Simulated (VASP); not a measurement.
# ScF3 (P4/mmm) in VASP: a series of runs

Runs on ScF3. Level: r2SCAN. Tasks: single point.

All numbers are computed with VASP 6.6.1; they aren't measurements. Logs are shortened: lines on timing, memory, paths and dates and some standing lists are left out, and cuts for length are marked.

**1. The cell of the first run**

The structure is tetragonal, space group P4/mmm (No. 123). Conventional cell: a = 4.126 Å, b = 4.126 Å, c = 3.795 Å, α = 90.00°, β = 90.00°, γ = 90.00°. Within 2.5 Å of Sc (site symmetry 4/mmm) lie 6 F at 1.90 to 2.06 Å. F (site symmetry mmm) has 2 Sc at 2.06 Å and 8 F at 2.80 to 2.92 Å within 3.0 Å. Within 2.5 Å of F (site symmetry 4/mmm) lie 2 Sc at 1.90 Å.

**2. Single point, r2SCAN**

POSCAR

```
ScF3
1.0
    4.1255357782      0.0000000000      0.0000000000
    0.0000000000      4.1255357782      0.0000000000
    0.0000000000      0.0000000000      3.7954929159
Sc F
1 3
Direct
    0.0000000000      0.0000000000      0.0000000000
    0.5000000000      0.0000000000      0.0000000000
    0.0000000000      0.5000000000      0.0000000000
    0.0000000000      0.0000000000      0.5000000000
```

INCAR.step1

```
SYSTEM = ScF3
ALGO = Normal
EDIFF = 1E-4
ENCUT = 520
GGA = PE
ISMEAR = 0
LASPH = .TRUE.
LCHARG = .FALSE.
LREAL = .FALSE.
LWAVE = .TRUE.
NBANDS = 24
NELM = 100
PREC = Accurate
SIGMA = 0.05
```

INCAR.step2

```
SYSTEM = ScF3
ALGO = Normal
EDIFF = 1E-6
ENCUT = 520
ISIF = 2
ISMEAR = 0
ISTART = 1
LASPH = .TRUE.
LCHARG = .FALSE.
LMIXTAU = .TRUE.
LREAL = .FALSE.
LWAVE = .FALSE.
METAGGA = R2SCAN
NBANDS = 24
NELM = 100
PREC = Accurate
SIGMA = 0.05
```

KPOINTS

```
k-points
0
G
  6 6 6
  0 0 0
```

Potentials or basis: VASP PAW PBE potentials, release 64 (Sc_sv, F).

Run with:

```sh
cat potpaw_PBE.64/Sc_sv/POTCAR potpaw_PBE.64/F/POTCAR > POTCAR
cp INCAR.step1 INCAR
mpirun -np 1 vasp_std > vasp.out
cp INCAR.step2 INCAR
mpirun -np 1 vasp_std > vasp.out
```

OUTCAR:

```text
SYSTEM = ScF3
   EDIFF = 1E-6
   ENCUT = 520
   ISIF = 2
   ISMEAR = 0
   ISTART = 1
   LASPH = .TRUE.
   LREAL = .FALSE.
   METAGGA = R2SCAN
   NELM = 100
   PREC = Accurate

 ion  position               nearest neighbor table
   1  0.000  0.000  0.000-   4 1.90   4 1.90   2 2.06   3 2.06   3 2.06   2 2.06
   2  0.500  0.000  0.000-   1 2.06   1 2.06
   3  0.000  0.500  0.000-   1 2.06   1 2.06
   4  0.000  0.000  0.500-   1 1.90   1 1.90

  LATTYP: Found a simple tetragonal cell.
 ALAT       =     4.1255357782
 C/A-ratio  =     0.9200000000

  Lattice vectors:

 A1 = (   4.1255357782,   0.0000000000,   0.0000000000)
 A2 = (   0.0000000000,   4.1255357782,   0.0000000000)
 A3 = (   0.0000000000,   0.0000000000,   3.7954929159)

Analysis of symmetry for initial positions (statically):
=====================================================================
 Subroutine PRICEL returns:
 Original cell was already a primitive cell.

 Routine SETGRP: Setting up the symmetry group for a
 simple tetragonal supercell.

 Subroutine GETGRP returns: Found 16 space group operations
 (whereof 16 operations were pure point group operations)
 out of a pool of 16 trial point group operations.

The static configuration has the point symmetry D_4h.

Analysis of symmetry for dynamics (positions and initial velocities):
=====================================================================
 Subroutine PRICEL returns:
 Original cell was already a primitive cell.

 Routine SETGRP: Setting up the symmetry group for a
 simple tetragonal supercell.

 Subroutine GETGRP returns: Found 16 space group operations
 (whereof 16 operations were pure point group operations)
 out of a pool of 16 trial point group operations.

The dynamic configuration has the point symmetry D_4h.

 Subroutine INISYM returns: Found 16 space group operations
 (whereof 16 operations are pure point group operations),
 and found     1 'primitive' translations

----------------------------------------------------------------------------------------

                                     Primitive cell

  volume of cell :      64.5995

  direct lattice vectors                    reciprocal lattice vectors
     4.125535778  0.000000000  0.000000000     0.242392759  0.000000000  0.000000000
[... 82 lines left out ...]
   ISTART =      1    job   : 0-new  1-cont  2-samecut
   ICHARG =      0    charge: 1-file 2-atom 10-const
   ISPIN  =      1    spin polarized calculation?
   LNONCOLLINEAR =      F non collinear calculations
   LSORBIT =      F    spin-orbit coupling
   LASPH  =      T    aspherical Exc in radial PAW
   ENCUT  =  520.0 eV  38.22 Ry    6.18 a.u.   7.67  7.67  7.06*2*pi/ulx,y,z
   NELM   =    100;   NELMIN=  2; NELMDL=  0     # of ELM steps
   EDIFF  = 0.1E-05   stopping-criterion for ELM
   LREAL  =      F    real-space projection
   EDIFFG = 0.1E-04   stopping-criterion for IOM
   NSW    =      0    number of steps for IOM
   IBRION =     -1    ionic relax: 0-MD 1-quasi-New 2-CG
   NFREE  =      0    steps in history (QN), initial steepest desc. (CG)
   ISIF   =      2    stress and relaxation
   ISYM   =      2    0-nonsym 1-usesym 2-fastsym
   POTIM  = 0.5000    time-step for ionic-motion
   TEBEG  =    0.0;   TEEND  =   0.0 temperature during run
   PSTRESS=    0.0 pullay stress
   NELECT =      32.0000    total number of electrons
   NUPDOWN=      -1.0000    fix difference up-down
   EMIN   =  10.00;   EMAX   =-10.00  energy-range for DOS
   EFERMI =   0.00;   METHOD = LEGACY
   ISMEAR =     0;   SIGMA  =   0.05  broadening in eV -4-tet -1-fermi 0-gaus
   EFERMI_NEDOS =   21; number of points for ismear=-14 and -15
   IALGO  =     38    algorithm
   IMIX   =      4    mixing-type and parameters
     AMIX     =   0.40;   BMIX     =  1.00
     AMIX_MAG =   1.60;   BMIX_MAG =  1.00
  volume/ion in A,a.u.               =      16.15       108.98
  Fermi-wavevector in a.u.,A,eV,Ry     =   1.295334  2.447827 22.829091  1.677891
  Thomas-Fermi vector in A             =   2.426861
   LORBIT       =      0    0 simple, 1 ext, 2 COOP (PROOUT), +10 PAW based schemes
   METAGGA = R2SCAN    functional components
   LHFCALC =     F    Hartree Fock is set to
   AEXX    =    0.0000 exact exchange contribution
   IVDW    =     0    specifies the selected vdW correction
   LEPSILON=     F    determine dielectric tensor
   LRPA    =     F    only Hartree local field effects (RPA)
 non-spin polarized calculation
 Gauss-broadening in eV      SIGMA  =   0.05
  energy-cutoff  :      520.00
  volume of cell :       64.60
 maximum number of plane-waves:      1768
 NGX is ok and might be reduce to    32
   NGX = 15   NGY = 15   NGZ = 15

 number of electron      32.0000015 magnetization

 Free energy of the ion-electron system (eV)
  ---------------------------------------------------
  ext. energy  EPLUGINS =         0.00000000
  ---------------------------------------------------
  free energy    TOTEN  =       -37.35678122 eV

  energy without entropy =      -37.35678122  energy(sigma->0) =      -37.35678122

 E-fermi :  -3.5592     XC(G=0):  -8.6559

 val. band max:       -3.8061491745   @ k =   0.5000   0.5000   0.5000
 cond. band min:       2.9900316051   @ k =   0.0000   0.0000   0.0000
 fundamental gap:      6.7961807796
 Fermi energy:        -3.5591739330

 k-point     1 :       0.0000    0.0000    0.0000
  band No.  band energies     occupation
      1     -51.6244      2.00000
      2     -29.5075      2.00000
      3     -29.2541      2.00000
      4     -29.2541      2.00000
      5     -26.0535      2.00000
      6     -24.7547      2.00000
[... 637 lines left out ...]
     23       9.2459      0.00000
     24      11.3326      0.00000

 [... further k-points ...]
[... 5 lines left out ...]
  --------------------------------------------------------------------------------------
  -------------------------------------------------------------------------------------
  Total       -1.7180257     -1.7180257      8.0830482      0.0000000     -0.0000000      0.0000000
  in kB      -42.6099806    -42.6099806    200.4734422      0.0000000     -0.0000000      0.0000000
  external PRESSURE =      38.4178270 kB  Pullay stress =       0.0000000 kB

 VOLUME and BASIS-vectors are now :
 -----------------------------------------------------------------------------
  energy-cutoff  :      520.00
  volume of cell :       64.60
      direct lattice vectors                 reciprocal lattice vectors
     4.125535778  0.000000000  0.000000000     0.242392759  0.000000000  0.000000000
     0.000000000  4.125535778  0.000000000     0.000000000  0.242392759  0.000000000
     0.000000000  0.000000000  3.795492916     0.000000000  0.000000000  0.263470390

 POSITION                                       TOTAL-FORCE (eV/Angst)
 -----------------------------------------------------------------------------------
      0.00000      0.00000      0.00000         0.000000      0.000000      0.000000
      2.06277      0.00000      0.00000         0.000000      0.000000      0.000000
      0.00000      2.06277      0.00000         0.000000      0.000000      0.000000
      0.00000      0.00000      1.89775         0.000000      0.000000      0.000000
 -----------------------------------------------------------------------------------
    total drift:                                0.000000      0.000000     -0.000000

  FREE ENERGIE OF THE ION-ELECTRON SYSTEM (eV)
  ---------------------------------------------------
  free  energy   TOTEN  =       -37.3567812163 eV

  energy  without entropy=      -37.3567812163  energy(sigma->0) =      -37.35678122
```

OUTCAR.step1:

```text
SYSTEM = ScF3
   EDIFF = 1E-4
   ENCUT = 520
   GGA = PE
   ISMEAR = 0
   LASPH = .TRUE.
   LREAL = .FALSE.
   NELM = 100
[... 876 lines left out ...]
      2.06277      0.00000      0.00000         0.000000      0.000000      0.000000
      0.00000      2.06277      0.00000         0.000000      0.000000      0.000000
      0.00000      0.00000      1.89775         0.000000      0.000000      0.000000
 -----------------------------------------------------------------------------------
    total drift:                                0.000000      0.000000     -0.000000

  FREE ENERGIE OF THE ION-ELECTRON SYSTEM (eV)
  ---------------------------------------------------
  free  energy   TOTEN  =       -27.2542670315 eV

  energy  without entropy=      -27.2542670315  energy(sigma->0) =      -27.25426703
```

It took 3.3 min on 1 thread of AMD EPYC 7R13 (Zen 3), shared host; peak memory 0.17 GiB.

What came out:

```
Free energy            : -37.3568 eV
Pressure               : 3.8 GPa
Band gap on the k mesh : 6.80 eV (least direct gap 7.28 eV)
```

Stress tensor (GPa, compression positive):
```
-4.26  0.00  0.00
 0.00 -4.26  0.00
 0.00  0.00 20.05
```

Caveat: the stress differs along the axes, from -4 to 20 GPa; the PAW data sets were made with another functional, which shifts forces and pressure a little. A k mesh can miss the band edges.

[end of part 1 of 2]
